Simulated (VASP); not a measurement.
# H3BrO (Cm) in VASP: single point with PBEsol

Aim: the single point of H3BrO with PBEsol.

Program: VASP 6.6.1. These are calculated values, not measurements. Logs are shortened: lines on timing, memory, paths and dates and some standing lists are left out, and cuts for length are marked.

## (1) The cell of the first run

It takes space group Cm (No. 8, monoclinic). Conventional cell: a = 6.973 Å, b = 4.952 Å, c = 4.430 Å, α = 90.00°, β = 112.77°, γ = 90.00°. Within 1.4 Å of H (site symmetry m) lie 1 O at 1.03 Å. Within 1.4 Å of H (site symmetry 1) lie 1 O at 1.03 Å. Within 2.8 Å of Br (site symmetry m) lie 3 H at 2.08 to 2.09 Å. Within 1.4 Å of O (site symmetry m) lie 3 H at 1.03 Å.

## (2) Single point, PBEsol

File INCAR:

```
ALGO = Normal
EDIFF = 1E-6
ENCUT = 520
GGA = PS
ISIF = 2
ISMEAR = 0
LASPH = T
LCHARG = F
LREAL = F
LWAVE = F
NBANDS = 16
NELM = 100
PREC = Accurate
SIGMA = 0.01
```

File KPOINTS:

```
k-points
0
Gamma
  4 4 4
```

File POSCAR:

```
H3BrO
1.0
    4.2762980000      0.0000000000      0.0000000000
    1.4085793000      4.0376514139      0.0000000000
   -1.3976837393     -0.9926968391      4.0845761727
H Br O
3 1 1
Direct
    0.3144720000      0.3144720000      0.3524410000
    0.6426750000      0.3079420000      0.6800360000
    0.3079420000      0.6426750000      0.6800360000
    0.0160870000      0.0160870000      0.9886600000
    0.4602420000      0.4602420000      0.5362860000
```

Potentials or basis: VASP PAW PBE potentials, release 64 (H, Br, O).

Started as:

```
$ cat potpaw_PBE.64/H/POTCAR potpaw_PBE.64/Br/POTCAR potpaw_PBE.64/O/POTCAR > POTCAR
$ mpirun -np 1 vasp_std > vasp.out
```

OUTCAR:

```text
EDIFF = 1E-6
   ENCUT = 520
   GGA = PS
   ISIF = 2
   ISMEAR = 0
   LASPH = T
   LREAL = F
   NELM = 100
   PREC = Accurate

 ion  position               nearest neighbor table
   1  0.314  0.314  0.352-   5 1.03
   2  0.643  0.308  0.680-   5 1.03
   3  0.308  0.643  0.680-   5 1.03
   4  0.016  0.016  0.989-
   5  0.460  0.460  0.536-   3 1.03   2 1.03   1 1.03

  LATTYP: Found a base centered monoclinic cell.
 ALAT       =     6.9728372171
 B/A-ratio  =     0.7102442499
 C/A-ratio  =     0.6352873102
 COS(beta)  =    -0.3870059452

  Lattice vectors:

 A1 = (   4.2762980000,   0.0000000000,   0.0000000000)
 A2 = (   1.4085793000,   4.0376514139,   0.0000000000)
 A3 = (  -1.3976837393,  -0.9926968391,   4.0845761727)

Analysis of symmetry for initial positions (statically):
=====================================================================
 Subroutine PRICEL returns:
 Original cell was already a primitive cell.

 Routine SETGRP: Setting up the symmetry group for a
 base centered monoclinic supercell.

 Subroutine GETGRP returns: Found  2 space group operations
 (whereof  2 operations were pure point group operations)
 out of a pool of  4 trial point group operations.

The static configuration has the point symmetry C_1h.

Analysis of symmetry for dynamics (positions and initial velocities):
=====================================================================
 Subroutine PRICEL returns:
 Original cell was already a primitive cell.

 Routine SETGRP: Setting up the symmetry group for a
 base centered monoclinic supercell.

 Subroutine GETGRP returns: Found  2 space group operations
 (whereof  2 operations were pure point group operations)
 out of a pool of  4 trial point group operations.

The dynamic configuration has the point symmetry C_1h.

 Subroutine INISYM returns: Found  2 space group operations
 (whereof  2 operations are pure point group operations),
 and found     1 'primitive' translations

----------------------------------------------------------------------------------------

                                     Primitive cell

  volume of cell :      70.5251

  direct lattice vectors                    reciprocal lattice vectors
     4.276298000  0.000000000  0.000000000     0.233847127 -0.081580153  0.060192283
     1.408579300  4.037651414  0.000000000     0.000000000  0.247668731  0.060192283
    -1.397683739 -0.992696839  4.084576173     0.000000000  0.000000000  0.244823443

  length of vectors
     4.276298000  4.276298000  4.429755000     0.254878228  0.254878228  0.244823443

  position of ions in fractional coordinates (direct lattice)
     0.314472000  0.314472000  0.352441000
     0.642675000  0.307942000  0.680036000
     0.307942000  0.642675000  0.680036000
     0.016087000  0.016087000  0.988660000
     0.460242000  0.460242000  0.536286000

  ion indices of the primitive-cell ions
   primitive index   ion index
                 1           1
                 2           2
                 3           3
                 4           4
                 5           5

----------------------------------------------------------------------------------------

 KPOINTS: k-points

Automatic generation of k-mesh.
 Grid dimensions read from file:
 generate k-points for:    4    4    4

 Generating k-lattice:

  Cartesian coordinates                     Fractional coordinates (reciprocal lattice)
     0.058461782 -0.020395038  0.015048071     0.250000000  0.000000000  0.000000000
     0.000000000  0.061917183  0.015048071     0.000000000  0.250000000  0.000000000
     0.000000000  0.000000000  0.061205861     0.000000000  0.000000000  0.250000000

  Length of vectors
     0.063719557  0.063719557  0.061205861

  Shift w.r.t. Gamma in fractional coordinates (k-lattice)
     0.000000000  0.000000000  0.000000000

 Subroutine IBZKPT returns following result:
 ===========================================

 Found     24 irreducible k-points:

 Following reciprocal coordinates:
            Coordinates               Weight
  0.000000  0.000000  0.000000      1.000000
  0.250000 -0.000000  0.000000      4.000000
  0.500000 -0.000000  0.000000      2.000000
  0.250000  0.250000  0.000000      2.000000
  0.500000  0.250000  0.000000      4.000000
 -0.250000  0.250000  0.000000      2.000000
[... 16 lines left out ...]
 -0.250000  0.250000  0.500000      2.000000
  0.500000  0.500000  0.500000      1.000000
   k-points           NKPTS =     24   k-points in BZ     NKDIM =     24   number of bands    NBANDS=     16
   number of dos      NEDOS =    301   number of ions     NIONS =      5
   total plane-waves  NPLWV =  36864
   dimension x,y,z NGX =    32 NGY =   32 NGZ =   36
   dimension x,y,z NGXF=    64 NGYF=   64 NGZF=   72
   ions per type =               3   1   1
   NGX,Y,Z   is equivalent  to a cutoff of  12.44, 12.44, 13.51 a.u.
   NGXF,Y,Z  is equivalent  to a cutoff of  24.88, 24.88, 27.02 a.u.
 SYSTEM =  unknown system
   PREC   = accura    normal or accurate (medium, high low for compatibility)
   ISTART =      0    job   : 0-new  1-cont  2-samecut
   ICHARG =      2    charge: 1-file 2-atom 10-const
   ISPIN  =      1    spin polarized calculation?
   LNONCOLLINEAR =      F non collinear calculations
   LSORBIT =      F    spin-orbit coupling
   LASPH  =      T    aspherical Exc in radial PAW
   ENCUT  =  520.0 eV  38.22 Ry    6.18 a.u.   7.95  7.95  8.24*2*pi/ulx,y,z
   NELM   =    100;   NELMIN=  2; NELMDL= -5     # of ELM steps
   EDIFF  = 0.1E-05   stopping-criterion for ELM
   LREAL  =      F    real-space projection
   EDIFFG = 0.1E-04   stopping-criterion for IOM
   NSW    =      0    number of steps for IOM
   IBRION =     -1    ionic relax: 0-MD 1-quasi-New 2-CG
   NFREE  =      0    steps in history (QN), initial steepest desc. (CG)
   ISIF   =      2    stress and relaxation
   ISYM   =      2    0-nonsym 1-usesym 2-fastsym
   POTIM  = 0.5000    time-step for ionic-motion
   TEBEG  =    0.0;   TEEND  =   0.0 temperature during run
   PSTRESS=    0.0 pullay stress
   NELECT =      16.0000    total number of electrons
   NUPDOWN=      -1.0000    fix difference up-down
   EMIN   =  10.00;   EMAX   =-10.00  energy-range for DOS
   EFERMI =   0.00;   METHOD = LEGACY
   ISMEAR =     0;   SIGMA  =   0.01  broadening in eV -4-tet -1-fermi 0-gaus
   EFERMI_NEDOS =   21; number of points for ismear=-14 and -15
   IALGO  =     38    algorithm
   IMIX   =      4    mixing-type and parameters
     AMIX     =   0.40;   BMIX     =  1.00
     AMIX_MAG =   1.60;   BMIX_MAG =  1.00
  volume/ion in A,a.u.               =      14.11        95.19
  Fermi-wavevector in a.u.,A,eV,Ry     =   0.998467  1.886828 13.564133  0.996936
  Thomas-Fermi vector in A             =   2.130692
   LORBIT       =      0    0 simple, 1 ext, 2 COOP (PROOUT), +10 PAW based schemes
   GGA     = PS    functional components
   LHFCALC =     F    Hartree Fock is set to
   AEXX    =    0.0000 exact exchange contribution
   IVDW    =     0    specifies the selected vdW correction
   LEPSILON=     F    determine dielectric tensor
   LRPA    =     F    only Hartree local field effects (RPA)
 non-spin polarized calculation
 Gauss-broadening in eV      SIGMA  =   0.01
  energy-cutoff  :      520.00
  volume of cell :       70.53
 maximum number of plane-waves:      1916
   NGX = 15   NGY = 15   NGZ = 17

 number of electron      16.0000007 magnetization

 Free energy of the ion-electron system (eV)
  ---------------------------------------------------
  ext. energy  EPLUGINS =         0.00000000
  ---------------------------------------------------
  free energy    TOTEN  =       -21.09762974 eV

  energy without entropy =      -21.09762974  energy(sigma->0) =      -21.09762974

 E-fermi :  -1.7433     XC(G=0):  -7.5049

 val. band max:       -1.8121977268   @ k =   0.0000   0.0000   0.0000
 cond. band min:       2.4917396733   @ k =   0.0000   0.0000   0.0000
 fundamental gap:      4.3039374000
 Fermi energy:        -1.7433235671

 k-point     1 :       0.0000    0.0000    0.0000
  band No.  band energies     occupation
      1     -23.2198      2.00000
      2     -14.5216      2.00000
      3     -10.3117      2.00000
      4     -10.2288      2.00000
      5      -5.6449      2.00000
      6      -2.3987      2.00000
[... 8 lines left out ...]
     15      10.5601      0.00000
     16      11.4224      0.00000

 k-point     2 :       0.2500   -0.0000    0.0000
  band No.  band energies     occupation
      1     -23.2077      2.00000
      2     -14.5835      2.00000
      3     -10.2882      2.00000
      4     -10.0882      2.00000
      5      -5.7072      2.00000
      6      -2.9489      2.00000
[... 8 lines left out ...]
     15      10.6880      0.00000
     16      11.0599      0.00000

 k-point     3 :       0.5000   -0.0000    0.0000
  band No.  band energies     occupation
      1     -23.1955      2.00000
      2     -14.6433      2.00000
      3     -10.2789      2.00000
      4      -9.9256      2.00000
      5      -5.7772      2.00000
      6      -3.4868      2.00000
[... 8 lines left out ...]
     15      10.2232      0.00000
     16      11.2870      0.00000

 k-point     4 :       0.2500    0.2500    0.0000
  band No.  band energies     occupation
      1     -23.2036      2.00000
      2     -14.5471      2.00000
      3     -10.2812      2.00000
      4     -10.1398      2.00000
      5      -5.7969      2.00000
      6      -2.8746      2.00000
[... 8 lines left out ...]
     15      10.0101      0.00000
     16      12.3619      0.00000
[... 324 lines left out ...]
 k-point    22 :       0.5000    0.2500    0.5000
  band No.  band energies     occupation
      1     -23.1909      2.00000
      2     -14.4681      2.00000
      3     -10.3554      2.00000
      4     -10.1639      2.00000
      5      -5.9212      2.00000
      6      -2.9848      2.00000
[... 8 lines left out ...]
     15      11.0213      0.00000
     16      12.2140      0.00000

 k-point    23 :      -0.2500    0.2500    0.5000
  band No.  band energies     occupation
      1     -23.1891      2.00000
      2     -14.5649      2.00000
      3     -10.3663      2.00000
      4     -10.0256      2.00000
      5      -5.9556      2.00000
      6      -2.9148      2.00000
[... 8 lines left out ...]
     15      11.1171      0.00000
     16      11.4400      0.00000

 k-point    24 :       0.5000    0.5000    0.5000
  band No.  band energies     occupation
      1     -23.1922      2.00000
      2     -14.3836      2.00000
      3     -10.3273      2.00000
      4     -10.2639      2.00000
      5      -5.8554      2.00000
      6      -3.0927      2.00000
[... 8 lines left out ...]
     15      10.4524      0.00000
     16      11.9770      0.00000

------------------------ aborting loop because EDIFF is reached ----------------------------------------

  FORCE on cell =-STRESS in cart. coord.  units (eV):
  Direction    XX          YY          ZZ          XY          YZ          ZX
  --------------------------------------------------------------------------------------
  -------------------------------------------------------------------------------------
  Total       -0.0720396     -0.0604143     -0.2466737     -0.0166619     -0.0121150     -0.0170573
  in kB       -1.6365838     -1.3724805     -5.6038901     -0.3785222     -0.2752260     -0.3875049
  external PRESSURE =      -2.8709848 kB  Pullay stress =       0.0000000 kB

 VOLUME and BASIS-vectors are now :
 -----------------------------------------------------------------------------
  energy-cutoff  :      520.00
  volume of cell :       70.53
      direct lattice vectors                 reciprocal lattice vectors
     4.276298000  0.000000000  0.000000000     0.233847127 -0.081580153  0.060192283
     1.408579300  4.037651414  0.000000000     0.000000000  0.247668731  0.060192283
    -1.397683739 -0.992696839  4.084576173     0.000000000  0.000000000  0.244823443

 POSITION                                       TOTAL-FORCE (eV/Angst)
 -----------------------------------------------------------------------------------
      1.29513      0.91986      1.43957        -0.078921     -0.056053     -0.204598
      2.23156      0.56829      2.77766         0.174662     -0.160035      0.153497
      1.27164      1.91983      2.77766        -0.093572      0.217629      0.153497
     -1.29038     -0.91649      4.03826         0.039775      0.028250     -0.080788
      1.86686      1.32593      2.19050        -0.041943     -0.029790     -0.021607
 -----------------------------------------------------------------------------------
    total drift:                               -0.000127     -0.000090     -0.000027

  FREE ENERGIE OF THE ION-ELECTRON SYSTEM (eV)
  ---------------------------------------------------
  free  energy   TOTEN  =       -21.0976297382 eV

  energy  without entropy=      -21.0976297382  energy(sigma->0) =      -21.09762974
```

Run time: 20 s. Hardware: 1 thread of Intel Xeon Platinum 8259CL at 2.50GHz (Skylake/Cascade Lake), shared host; peak memory 0.19 GiB.

What came out:

| Property | Result |
| --- | --- |
| Free energy | -21.0976 eV |
| Pressure | -0.3 GPa |
| Largest force | 0.282 eV/Å |
| Band gap on the k mesh | 4.30 eV, direct |

Forces on the atoms (eV/Å):
```
H   -0.079 -0.056 -0.205
H    0.175 -0.160  0.153
H   -0.094  0.218  0.153
Br   0.040  0.028 -0.081
O   -0.042 -0.030 -0.022
```

Levels at points of the mesh, in eV from the valence-band top:
| k point | band 6 | band 7 | band 8 | band 9 | band 10 | band 11 |
| --- | --- | --- | --- | --- | --- | --- |
| (0.00, 0.00, 0.00) | -0.59 | -0.48 | 0.00 | 4.30 | 8.18 | 8.55 |
| (0.50, 0.00, 0.00) | -1.67 | -0.67 | -0.18 | 6.75 | 8.60 | 9.05 |
| (0.50, 0.50, 0.00) | -1.00 | -0.76 | -0.50 | 6.18 | 7.31 | 8.83 |
| (0.00, 0.00, 0.50) | -1.71 | -0.57 | -0.11 | 6.79 | 8.42 | 9.23 |
| (0.50, 0.00, 0.50) | -0.97 | -0.81 | -0.36 | 6.07 | 7.47 | 9.02 |
| (0.50, 0.50, 0.50) | -1.28 | -1.06 | -1.02 | 6.53 | 8.67 | 8.72 |

Caveat: the PAW data sets were made with another functional, which shifts forces and pressure a little.
